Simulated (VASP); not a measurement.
# ZnP8 in VASP: a series of runs

ZnP8 is run at these levels: PBE+D3(BJ); tasks: single point.

All numbers are computed with VASP 6.6.1; they aren't measurements. Logs are shortened: lines on timing, memory, paths and dates and some standing lists are left out, and cuts for length are marked.

**1. The cell of the first run**

The cell holds a slab with vacuum, 9 atoms: a = 3.323 Å, b = 4.167 Å, c = 26.264 Å, α = 90.00°, β = 90.00°, γ = 90.00°.

**2. Single point, PBE+D3(BJ)**

File INCAR:

```
PREC     = Accurate       # precision mode
ENCUT    = 520            # plane-wave cutoff, eV
EDIFF    = 1E-6           # SCF threshold, eV
ISMEAR   = 0              # smearing method
SIGMA    = 0.1            # smearing width, eV
LREAL    = False          # projectors in reciprocal space
LASPH    = True           # aspherical terms in the spheres
NELM     = 80             # most SCF steps
ALGO     = Normal         # electronic algorithm
ISIF     = 2              # what is computed and relaxed
LWAVE    = False          # write WAVECAR
LCHARG   = False          # write CHGCAR
LDIPOL   = True         
IDIPOL   = 3            
DIPOL    = 0.5 0.5 0.487
GGA      = PE             # functional
IVDW     = 12             # dispersion correction
NBANDS   = 36             # bands
```

File KPOINTS:

```
regular mesh
0
Gamma
  9 7 1
```

File POSCAR:

```
ZnP8
1.0
    3.3225243309      0.0000000000      0.0000000000
    0.0000000000      4.1668622004      0.0000000000
    0.0000000000      0.0000000000     26.2641153283
P Zn
8 1
Direct
    0.5000000000      0.9280971962      0.3236354964
    0.0000000000      0.5719028038      0.3236354964
    0.5000000000      0.0719028038      0.4061950989
    0.0000000000      0.4280971962      0.4061950989
    0.0000000000      0.9278178076      0.5173263509
    0.5000000000      0.5721821924      0.5173263509
    0.0000000000      0.0732359302      0.5997013578
    0.5000000000      0.4267640698      0.5997013578
    0.2500000000      0.8232359302      0.6926754346
```

Potentials or basis: VASP PAW PBE potentials, release 64 (P, Zn).

Command:

```sh
$ cat potpaw_PBE.64/P/POTCAR potpaw_PBE.64/Zn/POTCAR > POTCAR
$ mpirun -np 1 vasp_std > vasp.out
```

OUTCAR:

```text
PREC = Accurate
   ENCUT = 520
   EDIFF = 1E-6
   ISMEAR = 0
   LREAL = False
   LASPH = True
   NELM = 80
   ISIF = 2
   GGA = PE
   IVDW = 12
 IVDW          = 12

 ion  position               nearest neighbor table
   1  0.500  0.928  0.324-   2 2.23   2 2.23   3 2.25
   2  0.000  0.572  0.324-   1 2.23   1 2.23   4 2.25
   3  0.500  0.072  0.406-   4 2.23   4 2.23   1 2.25
   4  0.000  0.428  0.406-   3 2.23   3 2.23   2 2.25
   5  0.000  0.928  0.517-   6 2.23   6 2.23   7 2.25
   6  0.500  0.572  0.517-   5 2.23   5 2.23   8 2.25
   7  0.000  0.073  0.600-   8 2.22   8 2.22   5 2.25   9 2.78
   8  0.500  0.427  0.600-   7 2.22   7 2.22   6 2.25
   9  0.250  0.823  0.693-   7 2.78

  LATTYP: Found a simple orthorhombic cell.
 ALAT       =     3.3225243309
 B/A-ratio  =     1.2541254135
 C/A-ratio  =     7.9048677188

  Lattice vectors:

 A1 = (   3.3225243309,   0.0000000000,   0.0000000000)
 A2 = (   0.0000000000,   4.1668622004,   0.0000000000)
 A3 = (   0.0000000000,   0.0000000000,  26.2641153283)

Analysis of symmetry for initial positions (statically):
=====================================================================
 Subroutine PRICEL returns:
 Original cell was already a primitive cell.

 Routine SETGRP: Setting up the symmetry group for a
 simple orthorhombic supercell.

 Subroutine GETGRP returns: Found  1 space group operations
 (whereof  1 operations were pure point group operations)
 out of a pool of  8 trial point group operations.

The static configuration has the point symmetry C_1 .

Analysis of symmetry for dynamics (positions and initial velocities):
=====================================================================
 Subroutine PRICEL returns:
 Original cell was already a primitive cell.

 Routine SETGRP: Setting up the symmetry group for a
 simple orthorhombic supercell.

 Subroutine GETGRP returns: Found  1 space group operations
 (whereof  1 operations were pure point group operations)
 out of a pool of  8 trial point group operations.

The dynamic configuration has the point symmetry C_1 .

 Subroutine INISYM returns: Found  1 space group operations
 (whereof  1 operations are pure point group operations),
 and found     1 'primitive' translations

----------------------------------------------------------------------------------------

                                     Primitive cell

  volume of cell :     363.6136

  direct lattice vectors                    reciprocal lattice vectors
     3.322524331  0.000000000  0.000000000     0.300975975  0.000000000  0.000000000
     0.000000000  4.166862200  0.000000000     0.000000000  0.239988738  0.000000000
     0.000000000  0.000000000 26.264115328     0.000000000  0.000000000  0.038074764

  length of vectors
     3.322524331  4.166862200 26.264115328     0.300975975  0.239988738  0.038074764

  position of ions in fractional coordinates (direct lattice)
     0.500000000  0.928097196  0.323635496
     0.000000000  0.571902804  0.323635496
     0.500000000  0.071902804  0.406195099
     0.000000000  0.428097196  0.406195099
     0.000000000  0.927817808  0.517326351
     0.500000000  0.572182192  0.517326351
     0.000000000  0.073235930  0.599701358
     0.500000000  0.426764070  0.599701358
     0.250000000  0.823235930  0.692675435

  ion indices of the primitive-cell ions
   primitive index   ion index
                 1           1
                 2           2
                 3           3
                 4           4
                 5           5
                 6           6
                 7           7
                 8           8
                 9           9

----------------------------------------------------------------------------------------

 KPOINTS: regular mesh

Automatic generation of k-mesh.
 Grid dimensions read from file:
 generate k-points for:    9    7    1

 Generating k-lattice:

  Cartesian coordinates                     Fractional coordinates (reciprocal lattice)
     0.033441775  0.000000000  0.000000000     0.111111111  0.000000000  0.000000000
     0.000000000  0.034284105  0.000000000     0.000000000  0.142857143  0.000000000
     0.000000000  0.000000000  0.038074764     0.000000000  0.000000000  1.000000000

  Length of vectors
     0.033441775  0.034284105  0.038074764

  Shift w.r.t. Gamma in fractional coordinates (k-lattice)
     0.000000000  0.000000000  0.000000000

 Subroutine IBZKPT returns following result:
 ===========================================

 Found     32 irreducible k-points:

 Following reciprocal coordinates:
            Coordinates               Weight
  0.000000  0.000000  0.000000      1.000000
  0.111111  0.000000  0.000000      2.000000
  0.222222  0.000000  0.000000      2.000000
  0.333333  0.000000  0.000000      2.000000
  0.444444  0.000000  0.000000      2.000000
  0.000000  0.142857  0.000000      2.000000
[... 16 lines left out ...]
  0.444444 -0.285714  0.000000      2.000000
  0.000000  0.428571  0.000000      2.000000
 [... further k-points ...]
   k-points           NKPTS =     32   k-points in BZ     NKDIM =     32   number of bands    NBANDS=     36
   number of dos      NEDOS =    301   number of ions     NIONS =      9
   total plane-waves  NPLWV = 175616
   dimension x,y,z NGX =    28 NGY =   32 NGZ =  196
   dimension x,y,z NGXF=    56 NGYF=   64 NGZF=  392
   ions per type =               8   1
   NGX,Y,Z   is equivalent  to a cutoff of  14.01, 12.77, 12.41 a.u.
   NGXF,Y,Z  is equivalent  to a cutoff of  28.02, 25.53, 24.81 a.u.
 SYSTEM =  unknown system
   PREC   = accura    normal or accurate (medium, high low for compatibility)
   ISTART =      0    job   : 0-new  1-cont  2-samecut
   ICHARG =      2    charge: 1-file 2-atom 10-const
   ISPIN  =      1    spin polarized calculation?
   LNONCOLLINEAR =      F non collinear calculations
   LSORBIT =      F    spin-orbit coupling
   LASPH  =      T    aspherical Exc in radial PAW
   ENCUT  =  520.0 eV  38.22 Ry    6.18 a.u.   6.18  7.75 48.83*2*pi/ulx,y,z
   NELM   =     80;   NELMIN=  2; NELMDL= -5     # of ELM steps
   EDIFF  = 0.1E-05   stopping-criterion for ELM
   LREAL  =      F    real-space projection
[... 7 lines left out ...]
   TEBEG  =    0.0;   TEEND  =   0.0 temperature during run
   PSTRESS=    0.0 pullay stress
   NELECT =      52.0000    total number of electrons
   NUPDOWN=      -1.0000    fix difference up-down
   EMIN   =  10.00;   EMAX   =-10.00  energy-range for DOS
   EFERMI =   0.00;   METHOD = LEGACY
   ISMEAR =     0;   SIGMA  =   0.10  broadening in eV -4-tet -1-fermi 0-gaus
   EFERMI_NEDOS =   21; number of points for ismear=-14 and -15
   IALGO  =     38    algorithm
   IMIX   =      4    mixing-type and parameters
     AMIX     =   0.40;   BMIX     =  1.00
     AMIX_MAG =   1.60;   BMIX_MAG =  1.00
  volume/ion in A,a.u.               =      40.40       272.64
  Fermi-wavevector in a.u.,A,eV,Ry     =   0.856109  1.617812  9.972026  0.732923
  Thomas-Fermi vector in A             =   1.972961
   LORBIT       =      0    0 simple, 1 ext, 2 COOP (PROOUT), +10 PAW based schemes
   GGA     = PE    functional components
   LHFCALC =     F    Hartree Fock is set to
   AEXX    =    0.0000 exact exchange contribution
   IVDW    =    12    specifies the selected vdW correction
   LEPSILON=     F    determine dielectric tensor
   LRPA    =     F    only Hartree local field effects (RPA)
 non-spin polarized calculation
 Gauss-broadening in eV      SIGMA  =   0.10
  energy-cutoff  :      520.00
  volume of cell :      363.61
 maximum number of plane-waves:      9856
 NGX is ok and might be reduce to    28
   NGX = 13   NGY = 15   NGZ = 97

 dipolmoment           0.000000      0.000000      0.459087 electrons x Angstroem

 number of electron      51.9999986 magnetization

 dipolmoment           0.000000      0.000000     -0.005856 electrons x Angstroem

 Free energy of the ion-electron system (eV)
  ---------------------------------------------------
  ext. energy  EPLUGINS =         0.00000000
  ---------------------------------------------------
  free energy    TOTEN  =       -42.98930273 eV

  energy without entropy =      -42.98217214  energy(sigma->0) =      -42.98573744

 E-fermi :   0.5708     XC(G=0):  -5.1709

 val. band max:        0.5513310825   @ k =   0.4444  -0.4286   0.0000
 cond. band min:       0.5723720678   @ k =   0.4444   0.4286   0.0000
 fundamental gap:      0.0210409852
 Fermi energy:         0.5707616472

 k-point     1 :       0.0000    0.0000    0.0000
  band No.  band energies     occupation
      1     -15.6072      2.00000
      2     -15.2329      2.00000
      3     -12.9796      2.00000
      4     -12.3987      2.00000
      5      -8.8067      2.00000
      6      -8.4821      2.00000
[... 28 lines left out ...]
     35       3.8833      0.00000
     36       4.3204      0.00000

 k-point     2 :       0.1111    0.0000    0.0000
  band No.  band energies     occupation
      1     -15.4601      2.00000
      2     -15.0863      2.00000
      3     -12.8278      2.00000
      4     -12.2477      2.00000
      5      -8.9795      2.00000
      6      -8.6617      2.00000
[... 28 lines left out ...]
     35       3.7782      0.00000
     36       4.4914      0.00000
[... 817 lines left out ...]
     35       3.7501      0.00000
     36       4.0413      0.00000

 k-point    24 :       0.0000    0.4286    0.0000
  band No.  band energies     occupation
      1     -14.4836      2.00000
      2     -14.1302      2.00000
      3     -13.7549      2.00000
      4     -13.4268      2.00000
      5      -9.6345      2.00000
      6      -9.0119      2.00000
[... 28 lines left out ...]
     35       3.0818      0.00000
     36       3.4844      0.00000

 [... further k-points ...]

------------------------ aborting loop because EDIFF is reached ----------------------------------------

 vacuum level on the upper side and lower side of the slab       (xc-potential included)        -0.036         0.041

 Edisp (eV)   -2.93968

 E8    (eV) :    -1.1559

  FORCE on cell =-STRESS in cart. coord.  units (eV):
  Direction    XX          YY          ZZ          XY          YZ          ZX
  --------------------------------------------------------------------------------------
  -------------------------------------------------------------------------------------
  Total      -1.06542     0.37693     0.40217    -0.17342    -0.17085     0.18922
  in kB      -4.69452     1.66084     1.77207    -0.76414    -0.75280     0.83374
  external pressure =       -0.42 kB  Pullay stress =        0.00 kB

 VOLUME and BASIS-vectors are now :
 -----------------------------------------------------------------------------
  energy-cutoff  :      520.00
  volume of cell :      363.61
      direct lattice vectors                 reciprocal lattice vectors
     3.322524331  0.000000000  0.000000000     0.300975975  0.000000000  0.000000000
     0.000000000  4.166862200  0.000000000     0.000000000  0.239988738  0.000000000
     0.000000000  0.000000000 26.264115328     0.000000000  0.000000000  0.038074764

 POSITION                                       TOTAL-FORCE (eV/Angst)
 -----------------------------------------------------------------------------------
      1.66126      3.86725      8.50000        -0.002597     -0.117131      0.082778
      0.00000      2.38304      8.50000         0.001017      0.119444      0.079591
      1.66126      0.29961     10.66835        -0.002692      0.007879     -0.088514
      0.00000      1.78382     10.66835         0.002737     -0.013107     -0.095525
      0.00000      3.86609     13.58712         0.032610     -0.050047     -0.189726
      1.66126      2.38420     13.58712        -0.058034      0.057779     -0.085063
      0.00000      0.30516     15.75063         0.001976     -0.242205      0.085685
      1.66126      1.77827     15.75063        -0.025058      0.307900      0.190827
      0.83063      3.43031     18.19251         0.050041     -0.070512      0.019947
 -----------------------------------------------------------------------------------
    total drift:                               -0.000181     -0.001710     -0.000204

  FREE ENERGIE OF THE ION-ELECTRON SYSTEM (eV)
  ---------------------------------------------------
  free  energy   TOTEN  =       -45.9289781968 eV

  energy  without entropy=      -45.9218476134  energy(sigma->0) =      -45.92541291

 vacuum level on the upper side and lower side of the slab         4.931         5.016
```

It took 11 min on 1 thread of Intel Xeon Platinum 8259CL at 2.50GHz (Skylake/Cascade Lake), shared host; peak memory 0.61 GiB.

Results:

* Free energy: -45.9290 eV
* Largest force: 0.363 eV/Å
* Band gap on the k mesh: zero (bands 26 and 27 overlap by 0.04 eV)
* Dispersion energy per atom: -0.327 eV

Forces in eV/Å, atoms in the order of the input:
```
P   -0.003 -0.117  0.083
P    0.001  0.119  0.080
P   -0.003  0.008 -0.089
P    0.003 -0.013 -0.096
P    0.033 -0.050 -0.190
P   -0.058  0.058 -0.085
P    0.002 -0.242  0.086
P   -0.025  0.308  0.191
Zn   0.050 -0.071  0.020
```

Levels at points of the mesh, in eV from the Fermi level:
| k point | band 24 | band 25 | band 26 | band 27 | band 28 | band 29 |
| --- | --- | --- | --- | --- | --- | --- |
| (0.00, 0.00, 0.00) | -2.06 | -1.15 | -0.11 | -0.04 | 0.47 | 0.77 |

**3. Single point, PBE+D3(BJ)**

File INCAR:

```
PREC = Accurate ; ENCUT = 520
EDIFF = 1E-7 ; ISMEAR = 0
SIGMA = 0.1 ; LREAL = False
LASPH = True ; NELM = 100
ALGO = Normal ; ISIF = 2
LWAVE = False ; LCHARG = True
LDIPOL = True ; IDIPOL = 3
DIPOL = 0.5 0.5 0.489 ; GGA = PE
IVDW = 12 ; LELF = True
LVHAR = True ; LVACPOTAV = True
NBANDS = 36
```

File KPOINTS:

```
Automatic mesh
0
Gamma
  9 7 1
```

POSCAR, as its differences from that of step 2:

```diff
@@ -16,2 +16,2 @@
     0.5000000000      0.4267640698      0.5997013578
-    0.2500000000      0.8232359302      0.6926754346
+    0.2500000000      0.0732359302      0.7108062598
```

Potentials or basis: VASP PAW PBE potentials, release 64 (P, Zn).

Command:

```sh
$ cat potpaw_PBE.64/P/POTCAR potpaw_PBE.64/Zn/POTCAR > POTCAR
$ mpirun -np 1 vasp_std > vasp.out
```

Wall time 21 min (1 thread of Intel Xeon Platinum 8259CL at 2.50GHz (Skylake/Cascade Lake), shared host); peak memory 0.63 GiB.

Results (log left out):

- Free energy: -46.0059 eV
- Largest force: 0.171 eV/Å
- Band gap on the k mesh: 0.12 eV
- Dispersion energy per atom: -0.337 eV

Forces in eV/Å, atoms in the order of the input:
```
P   -0.004 -0.128  0.088
P    0.002  0.130  0.071
P   -0.004  0.044 -0.068
P    0.003 -0.049 -0.086
P   -0.008 -0.064 -0.099
P   -0.014  0.076 -0.005
P   -0.007 -0.114 -0.006
P   -0.011  0.137  0.102
Zn   0.043 -0.030  0.004
```

Levels at points of the mesh, in eV from the valence-band top:
| k point | band 22 | band 23 | band 24 | band 25 | band 26 | band 27 | band 28 | band 29 | band 30 | band 31 |
| --- | --- | --- | --- | --- | --- | --- | --- | --- | --- | --- |
| (0.00, 0.00, 0.00) | -2.49 | -2.21 | -2.18 | -0.84 | 0.00 | 0.12 | 0.75 | 0.89 | 1.12 | 2.14 |

Caveat: semilocal functionals underestimate gaps, and a narrow one can read as zero.

The gap in the log of VASP goes by the Fermi energy; the results here count the filled bands.